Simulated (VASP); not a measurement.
# Ga2O3: electronic free energy of the static lattice less the lowest against volume, fitted and tested on a withheld row

System: Ga2O3, 4 Ga and 6 O in the cell, space group R-3c. From the study “Ga2O3: structure and properties in VASP”.

Method: rev-vdW-DF2; plane waves and PAW (Ga_d, O) (VASP 6.6.1). Settings shared by all rows: PAW datasets (Ga_d, O), PAW release PBE 64, 7×7×7 k-mesh, ENCUT 520 eV, ISMEAR 0, SIGMA 0.05 eV. Semilocal functionals usually underestimate gaps. Spin-orbit coupling is left out; it would split some degenerate bands. No search among competing phases was made, and a listed structure need not be the one stable at ambient conditions. All values are for a static lattice at zero temperature.

Each row is one run; the cell is scaled evenly and the fractional positions agree within 0.0002.

The table, with one value held back:

```
volume (Å³/atom)  electronic free energy of the static lattice less the lowest (meV/atom)
           9.303                                                                    27.08
          9.5009                                                                    11.76
          9.6989                                                                        ?
          9.8968                                                                     0.00
          10.095                                                                     2.25
          10.293                                                                     9.17
          10.491                                                                    20.26
```

Choose a law, fit it, and give the withheld electronic free energy of the static lattice less the lowest (volume = 9.6989 Å³/atom).

**Law.** Energy against volume follows the Birch–Murnaghan form, which is a polynomial in the Eulerian strain: third order, a cubic in t = (V/9.8968)^(−2/3) − 1. In symbols, E = c0 + c1 t + c2 t² + c3 t³, with electronic free energy of the static lattice less the lowest in meV/atom.

**Fit.** Least squares on 6 rows gives c0 = -0.0020345, c1 = 19.6351, c2 = 14620.9 and c3 = 4356.13.

```
volume (Å³/atom)          t  computed     fit  computed − fit
           9.303   0.042112     27.08  27.080           0.000
          9.5009    0.02759     11.76  11.761          -0.001
          9.8968          0      0.00  -0.002           0.002
          10.095  -0.013132      2.25   2.252          -0.002
          10.293  -0.025829      9.17   9.170           0.000
          10.491  -0.038125     20.26  20.260           0.000
```

The slope vanishes at t = -6.72e-4, so the minimum lies at V = 9.8968 × (1 + t)^(−3/2) = 9.907 Å³/atom. There B = V d²E/dV² = (4/9)(1 + t)² (d²E/dt²) / V = 210 GPa.

Shape and fractional positions are held, so this modulus can lie above that of a cell free to relax.

**Prediction.** At volume = 9.6989 Å³/atom, t = 0.013557, so the law predicts 2.962 meV/atom. The computed value is 2.96 meV/atom, within one unit of its last digit of the prediction. The row lies between fitted rows, so this is an interpolation. The miss is of the size of the rounding of the printed values.

Measured cost of this study's runs, whether or not they are used above (VASP, SCF, rev-vdW-DF2, Ga2O3, 10 atoms, k-mesh 7×7×7, cutoff 520 eV): 7 runs, 3.4 to 3.8 min each, on 8 MPI ranks of AMD EPYC 7R43 (Zen 3), shared host.

[Lines on the potential files, build, host, timing and source positions are cut from VASP's logs without a mark.]

[Logs are printed without paths, hosts, clocks, repeated set-up lines and the standing remarks that a program may print on its own settings, such as how far it seeks lower states.]

[Hosts, paths, dates, database ids (printed as entryN), source tags and the programs' standing remarks are cut or masked in the printed files.]

[A measured line is paired with the nearest computed mode of its activity, which favours agreement.]

[In band tables of VASP the shares of atoms and orbitals are scaled to a sum of 1 inside the atoms' spheres.]
